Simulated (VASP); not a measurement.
# VMo (Cmmm) in VASP: single point with PBEsol

Aim: the single point of VMo with PBEsol.

Everything below comes from runs of VASP 6.6.1. Logs are shortened: lines on timing, memory, paths and dates and some standing lists are left out, and cuts for length are marked.

## Step 1: Starting point

Symmetry: Cmmm, No. 65, orthorhombic system. The conventional cell has a = 3.075 Å, b = 4.448 Å, c = 4.229 Å, α = 90.00°, β = 90.00°, γ = 90.00°. V (site symmetry mmm) has 4 Mo at 2.61 Å and 4 V at 2.70 Å as nearest neighbours. Mo (site symmetry mmm) has 4 V at 2.61 Å and 4 Mo at 2.70 Å as nearest neighbours.

The cell comes from a database or a generator and needn't be the stable form of this composition.

## Step 2: Single point, PBEsol

File INCAR:

```
SYSTEM = VMo
PREC = Accurate
ENCUT = 520
EDIFF = 1E-6
ISMEAR = 0
SIGMA = 0.15
LREAL = .False.
LASPH = .True.
NELM = 100
ALGO = Fast
ISIF = 2
LWAVE = .False.
LCHARG = .True.
GGA = PS
LELF = .True.
LVHAR = .True.
NBANDS = 20
```

File KPOINTS:

```
Automatic mesh
0
Gamma
  18 18 12
  0 0 0
```

File POSCAR:

```
VMo
1.0
    1.5372777900     -2.2240280561      0.0000000000
    1.5372777900      2.2240280561      0.0000000000
    0.0000000000      0.0000000000      4.2290126323
V Mo
1 1
Direct
    0.5000000000      0.5000000000      0.5000000000
    0.0000000000      0.0000000000      0.0000000000
```

Potentials or basis: VASP PAW PBE potentials, release 64 (V_sv, Mo_sv).

Started as:

```bash
$ cat potpaw_PBE.64/V_sv/POTCAR potpaw_PBE.64/Mo_sv/POTCAR > POTCAR
$ mpirun -np 1 vasp_std > vasp.out
```

OUTCAR:

```text
SYSTEM = VMo
   PREC = Accurate
   ENCUT = 520
   EDIFF = 1E-6
   ISMEAR = 0
   LREAL = .False.
   LASPH = .True.
   NELM = 100
   ISIF = 2
   GGA = PS

 ion  position               nearest neighbor table
   1  0.500  0.500  0.500-   2 2.61   2 2.61   2 2.61   2 2.61   2 3.07   2 3.07   2 3.07   2 3.07

   2  0.000  0.000  0.000-   1 2.61   1 2.61   1 2.61   1 2.61   1 3.07   1 3.07   1 3.07   1 3.07

  LATTYP: Found a base centered orthorhombic cell.
 ALAT       =     3.0745555800
 B/A-ratio  =     1.4467314044
 C/A-ratio  =     1.3754874558

  Lattice vectors:

 A1 = (   1.5372777900,  -2.2240280561,   0.0000000000)
 A2 = (   1.5372777900,   2.2240280561,   0.0000000000)
 A3 = (   0.0000000000,   0.0000000000,   4.2290126323)

Analysis of symmetry for initial positions (statically):
=====================================================================
 Subroutine PRICEL returns:
 Original cell was already a primitive cell.

 Routine SETGRP: Setting up the symmetry group for a
 base centered orthorhombic supercell.

 Subroutine GETGRP returns: Found  8 space group operations
 (whereof  8 operations were pure point group operations)
 out of a pool of  8 trial point group operations.

The static configuration has the point symmetry D_2h.

Analysis of symmetry for dynamics (positions and initial velocities):
=====================================================================
 Subroutine PRICEL returns:
 Original cell was already a primitive cell.

 Routine SETGRP: Setting up the symmetry group for a
 base centered orthorhombic supercell.

 Subroutine GETGRP returns: Found  8 space group operations
 (whereof  8 operations were pure point group operations)
 out of a pool of  8 trial point group operations.

The dynamic configuration has the point symmetry D_2h.

 Subroutine INISYM returns: Found  8 space group operations
 (whereof  8 operations are pure point group operations),
 and found     1 'primitive' translations

----------------------------------------------------------------------------------------

                                     Primitive cell

  volume of cell :      28.9176

  direct lattice vectors                    reciprocal lattice vectors
     1.537277790 -2.224028056  0.000000000     0.325250259 -0.224817308  0.000000000
     1.537277790  2.224028056  0.000000000     0.325250259  0.224817308  0.000000000
     0.000000000  0.000000000  4.229012632     0.000000000  0.000000000  0.236461814

  length of vectors
     2.703613101  2.703613101  4.229012632     0.395386587  0.395386587  0.236461814

  position of ions in fractional coordinates (direct lattice)
     0.500000000  0.500000000  0.500000000
     0.000000000  0.000000000  0.000000000

  ion indices of the primitive-cell ions
   primitive index   ion index
                 1           1
                 2           2

----------------------------------------------------------------------------------------

 KPOINTS: Automatic mesh

Automatic generation of k-mesh.
 Grid dimensions read from file:
 generate k-points for:   18   18   12

 Generating k-lattice:

  Cartesian coordinates                     Fractional coordinates (reciprocal lattice)
     0.018069459 -0.012489850  0.000000000     0.055555556  0.000000000  0.000000000
     0.018069459  0.012489850  0.000000000     0.000000000  0.055555556  0.000000000
     0.000000000  0.000000000  0.019705151     0.000000000  0.000000000  0.083333333

  Length of vectors
     0.021965921  0.021965921  0.019705151

  Shift w.r.t. Gamma in fractional coordinates (k-lattice)
     0.000000000  0.000000000  0.000000000

 Subroutine IBZKPT returns following result:
 ===========================================

 Found    637 irreducible k-points:

 Following reciprocal coordinates:
            Coordinates               Weight
  0.000000  0.000000  0.000000      1.000000
  0.055556  0.000000  0.000000      4.000000
  0.111111  0.000000  0.000000      4.000000
  0.166667  0.000000  0.000000      4.000000
  0.222222 -0.000000  0.000000      4.000000
  0.277778  0.000000  0.000000      4.000000
[... 16 lines left out ...]
 -0.277778  0.055556  0.000000      4.000000
 -0.222222  0.055556  0.000000      4.000000
 [... further k-points ...]
   k-points           NKPTS =    637   k-points in BZ     NKDIM =    637   number of bands    NBANDS=     20
   number of dos      NEDOS =    301   number of ions     NIONS =      2
   total plane-waves  NPLWV =  12800
   dimension x,y,z NGX =    20 NGY =   20 NGZ =   32
   dimension x,y,z NGXF=    40 NGYF=   40 NGZF=   64
   ions per type =               1   1
   NGX,Y,Z   is equivalent  to a cutoff of  12.30, 12.30, 12.58 a.u.
   NGXF,Y,Z  is equivalent  to a cutoff of  24.60, 24.60, 25.16 a.u.
 SYSTEM =  VMo
   PREC   = accura    normal or accurate (medium, high low for compatibility)
   ISTART =      0    job   : 0-new  1-cont  2-samecut
   ICHARG =      2    charge: 1-file 2-atom 10-const
   ISPIN  =      1    spin polarized calculation?
   LNONCOLLINEAR =      F non collinear calculations
   LSORBIT =      F    spin-orbit coupling
   LASPH  =      T    aspherical Exc in radial PAW
   ENCUT  =  520.0 eV  38.22 Ry    6.18 a.u.   5.03  5.03  7.86*2*pi/ulx,y,z
   NELM   =    100;   NELMIN=  2; NELMDL= -5     # of ELM steps
   EDIFF  = 0.1E-05   stopping-criterion for ELM
   LREAL  =      F    real-space projection
   EDIFFG = 0.1E-04   stopping-criterion for IOM
   NSW    =      0    number of steps for IOM
   IBRION =     -1    ionic relax: 0-MD 1-quasi-New 2-CG
   NFREE  =      0    steps in history (QN), initial steepest desc. (CG)
   ISIF   =      2    stress and relaxation
   ISYM   =      2    0-nonsym 1-usesym 2-fastsym
   POTIM  = 0.5000    time-step for ionic-motion
   TEBEG  =    0.0;   TEEND  =   0.0 temperature during run
   PSTRESS=    0.0 pullay stress
   NELECT =      27.0000    total number of electrons
   NUPDOWN=      -1.0000    fix difference up-down
   EMIN   =  10.00;   EMAX   =-10.00  energy-range for DOS
   EFERMI =   0.00;   METHOD = LEGACY
   ISMEAR =     0;   SIGMA  =   0.15  broadening in eV -4-tet -1-fermi 0-gaus
   EFERMI_NEDOS =   21; number of points for ismear=-14 and -15
   IALGO  =     68    algorithm
   IMIX   =      4    mixing-type and parameters
     AMIX     =   0.40;   BMIX     =  1.00
     AMIX_MAG =   1.60;   BMIX_MAG =  1.00
  volume/ion in A,a.u.               =      14.46        97.57
  Fermi-wavevector in a.u.,A,eV,Ry     =   1.600082  3.023716 34.834482  2.560262
  Thomas-Fermi vector in A             =   2.697274
   LORBIT       =      0    0 simple, 1 ext, 2 COOP (PROOUT), +10 PAW based schemes
   GGA     = PS    functional components
   LHFCALC =     F    Hartree Fock is set to
   AEXX    =    0.0000 exact exchange contribution
   IVDW    =     0    specifies the selected vdW correction
   LEPSILON=     F    determine dielectric tensor
   LRPA    =     F    only Hartree local field effects (RPA)
 non-spin polarized calculation
 RMM-DIIS sequential band-by-band and
 Gauss-broadening in eV      SIGMA  =   0.15
  energy-cutoff  :      520.00
  volume of cell :       28.92
 maximum number of plane-waves:       795
   NGX = 11   NGY = 11   NGZ = 15

 number of electron      26.9999993 magnetization

 Free energy of the ion-electron system (eV)
  ---------------------------------------------------
  ext. energy  EPLUGINS =         0.00000000
  ---------------------------------------------------
  free energy    TOTEN  =       -21.60549892 eV

  energy without entropy =      -21.58576918  energy(sigma->0) =      -21.59563405

 E-fermi :  10.9926     XC(G=0): -13.3370

 val. band max:       10.9884027829   @ k =  -0.2222   0.2222   0.5000
 cond. band min:      10.9943666050   @ k =  -0.1667   0.0556   0.0833
 fundamental gap:      0.0059638221
 Fermi energy:        10.9925565925

 k-point     1 :       0.0000    0.0000    0.0000
  band No.  band energies     occupation
      1     -52.5955      2.00000
      2     -49.4271      2.00000
      3     -26.6786      2.00000
      4     -26.3594      2.00000
      5     -26.2066      2.00000
      6     -23.4197      2.00000
[... 12 lines left out ...]
     19      13.7556      0.00000
     20      15.8378      0.00000

 k-point     2 :       0.0556    0.0000    0.0000
  band No.  band energies     occupation
      1     -52.5934      2.00000
      2     -49.4227      2.00000
      3     -26.6737      2.00000
      4     -26.3665      2.00000
      5     -26.2143      2.00000
      6     -23.4194      2.00000
[... 12 lines left out ...]
     19      14.0409      0.00000
     20      16.1045      0.00000

 k-point     3 :       0.1111    0.0000    0.0000
  band No.  band energies     occupation
      1     -52.5874      2.00000
      2     -49.4100      2.00000
      3     -26.6595      2.00000
      4     -26.3902      2.00000
      5     -26.2331      2.00000
      6     -23.4185      2.00000
[... 12 lines left out ...]
     19      14.1807      0.00000
     20      16.8292      0.00000

 k-point     4 :       0.1667    0.0000    0.0000
  band No.  band energies     occupation
      1     -52.5781      2.00000
      2     -49.3905      2.00000
      3     -26.6376      2.00000
      4     -26.4347      2.00000
      5     -26.2534      2.00000
      6     -23.4173      2.00000
[... 12 lines left out ...]
     19      14.1264      0.00000
     20      17.8088      0.00000

 k-point     5 :       0.2222   -0.0000    0.0000
  band No.  band energies     occupation
      1     -52.5667      2.00000
      2     -49.3664      2.00000
      3     -26.6107      2.00000
      4     -26.4980      2.00000
      5     -26.2690      2.00000
      6     -23.4429      2.00000
[... 12 lines left out ...]
     19      13.9748      0.00000
     20      18.8993      0.00000

 k-point     6 :       0.2778    0.0000    0.0000
  band No.  band energies     occupation
      1     -52.5545      2.00000
      2     -49.3406      2.00000
      3     -26.5817      2.00000
      4     -26.5705      2.00000
      5     -26.2796      2.00000
      6     -23.6380      2.00000
[... 12 lines left out ...]
     19      13.7728      0.00000
     20      20.0289      0.00000

 k-point     7 :       0.3333    0.0000    0.0000
  band No.  band energies     occupation
      1     -52.5430      2.00000
      2     -49.3162      2.00000
      3     -26.6407      2.00000
      4     -26.5543      2.00000
      5     -26.2869      2.00000
      6     -23.8199      2.00000
[... 12 lines left out ...]
     19      13.9430      0.00000
     20      20.8727      0.00000
[... 277 lines left out ...]
 k-point    20 :      -0.4444    0.0556    0.0000
  band No.  band energies     occupation
      1     -52.5272      2.00000
      2     -49.2815      2.00000
      3     -26.7296      2.00000
      4     -26.5226      2.00000
      5     -26.3048      2.00000
      6     -24.0421      2.00000
[... 12 lines left out ...]
     19      15.6937      0.00000
     20      18.8268      0.00000

 k-point    21 :      -0.3889    0.0556    0.0000
  band No.  band energies     occupation
      1     -52.5340      2.00000
      2     -49.2957      2.00000
      3     -26.6884      2.00000
      4     -26.5414      2.00000
      5     -26.3007      2.00000
      6     -23.9385      2.00000
[... 12 lines left out ...]
     19      14.8129      0.00000
     20      20.0451      0.00000

 k-point    22 :      -0.3333    0.0556    0.0000
  band No.  band energies     occupation
      1     -52.5439      2.00000
      2     -49.3163      2.00000
      3     -26.6279      2.00000
      4     -26.5663      2.00000
      5     -26.2954      2.00000
      6     -23.7853      2.00000
[... 12 lines left out ...]
     19      13.8933      0.00000
     20      20.8224      0.00000

 k-point    23 :      -0.2778    0.0556    0.0000
  band No.  band energies     occupation
      1     -52.5555      2.00000
      2     -49.3410      2.00000
      3     -26.5944      2.00000
      4     -26.5559      2.00000
      5     -26.2888      2.00000
      6     -23.5993      2.00000
[... 12 lines left out ...]
     19      14.1041      0.00000
     20      19.6386      0.00000

 k-point    24 :      -0.2222    0.0556    0.0000
  band No.  band energies     occupation
      1     -52.5675      2.00000
      2     -49.3665      2.00000
      3     -26.6223      2.00000
      4     -26.4827      2.00000
      5     -26.2797      2.00000
      6     -23.4026      2.00000
[... 12 lines left out ...]
     19      14.4350      0.00000
     20      18.4569      0.00000

 [... further k-points ...]

------------------------ aborting loop because EDIFF is reached ----------------------------------------

  FORCE on cell =-STRESS in cart. coord.  units (eV):
  Direction    XX          YY          ZZ          XY          YZ          ZX
  --------------------------------------------------------------------------------------
  -------------------------------------------------------------------------------------
  Total       -0.9394671     -1.0319239     -0.8785891      0.0000000      0.0000000      0.0000000
  in kB      -52.0511808    -57.1737499    -48.6782315      0.0000000      0.0000000      0.0000000
  external PRESSURE =     -52.6343874 kB  Pullay stress =       0.0000000 kB

 VOLUME and BASIS-vectors are now :
 -----------------------------------------------------------------------------
  energy-cutoff  :      520.00
  volume of cell :       28.92
      direct lattice vectors                 reciprocal lattice vectors
     1.537277790 -2.224028056  0.000000000     0.325250259 -0.224817308  0.000000000
     1.537277790  2.224028056  0.000000000     0.325250259  0.224817308  0.000000000
     0.000000000  0.000000000  4.229012632     0.000000000  0.000000000  0.236461814

 POSITION                                       TOTAL-FORCE (eV/Angst)
 -----------------------------------------------------------------------------------
      1.53728      0.00000      2.11451         0.000000      0.000000      0.000000
      0.00000      0.00000      0.00000        -0.000000     -0.000000      0.000000
 -----------------------------------------------------------------------------------
    total drift:                                0.000000      0.000000      0.000000

  FREE ENERGIE OF THE ION-ELECTRON SYSTEM (eV)
  ---------------------------------------------------
  free  energy   TOTEN  =       -21.6054989234 eV

  energy  without entropy=      -21.5857691824  energy(sigma->0) =      -21.59563405
```

It took 3 min on 1 thread of Intel Xeon Platinum 8488C (Sapphire Rapids), shared host; peak memory 0.44 GiB.

What came out:

```yaml
Free_energy: -21.6055 eV
Pressure: -5.3 GPa
Band_gap_on_the_k_mesh: none (metal or under the smearing width)
```

Stress tensor (GPa, compression positive):
```
-5.21  0.00  0.00
 0.00 -5.72  0.00
 0.00  0.00 -4.87
```

Levels at points of the mesh, in eV from the Fermi level:
| k point | band 10 | band 11 | band 12 | band 13 | band 14 | band 15 | band 16 | band 17 | band 18 | band 19 |
| --- | --- | --- | --- | --- | --- | --- | --- | --- | --- | --- |
| (0.00, 0.00, 0.00) | -4.29 | -2.30 | -0.56 | -0.26 | 0.22 | 2.02 | 2.08 | 2.32 | 2.40 | 2.76 |
| (0.50, 0.00, 0.00) | -2.57 | -2.12 | -1.59 | -0.94 | -0.37 | 1.68 | 2.00 | 2.48 | 3.38 | 5.05 |
| (0.50, 0.50, 0.00) | -4.15 | -3.51 | -2.20 | 1.40 | 2.42 | 2.94 | 3.22 | 4.01 | 4.33 | 5.18 |
| (0.00, 0.00, 0.50) | -4.21 | -1.87 | -0.82 | -0.41 | 0.00 | 1.53 | 1.54 | 1.56 | 1.80 | 1.99 |
| (0.50, 0.00, 0.50) | -4.21 | -2.30 | -1.59 | 1.49 | 2.13 | 2.20 | 2.25 | 2.73 | 3.03 | 4.02 |
| (0.50, 0.50, 0.50) | -3.22 | -2.06 | -1.50 | -0.09 | 0.52 | 1.10 | 1.25 | 3.28 | 5.11 | 7.46 |

Caveat: the PAW data sets were made with another functional, which shifts forces and pressure a little.
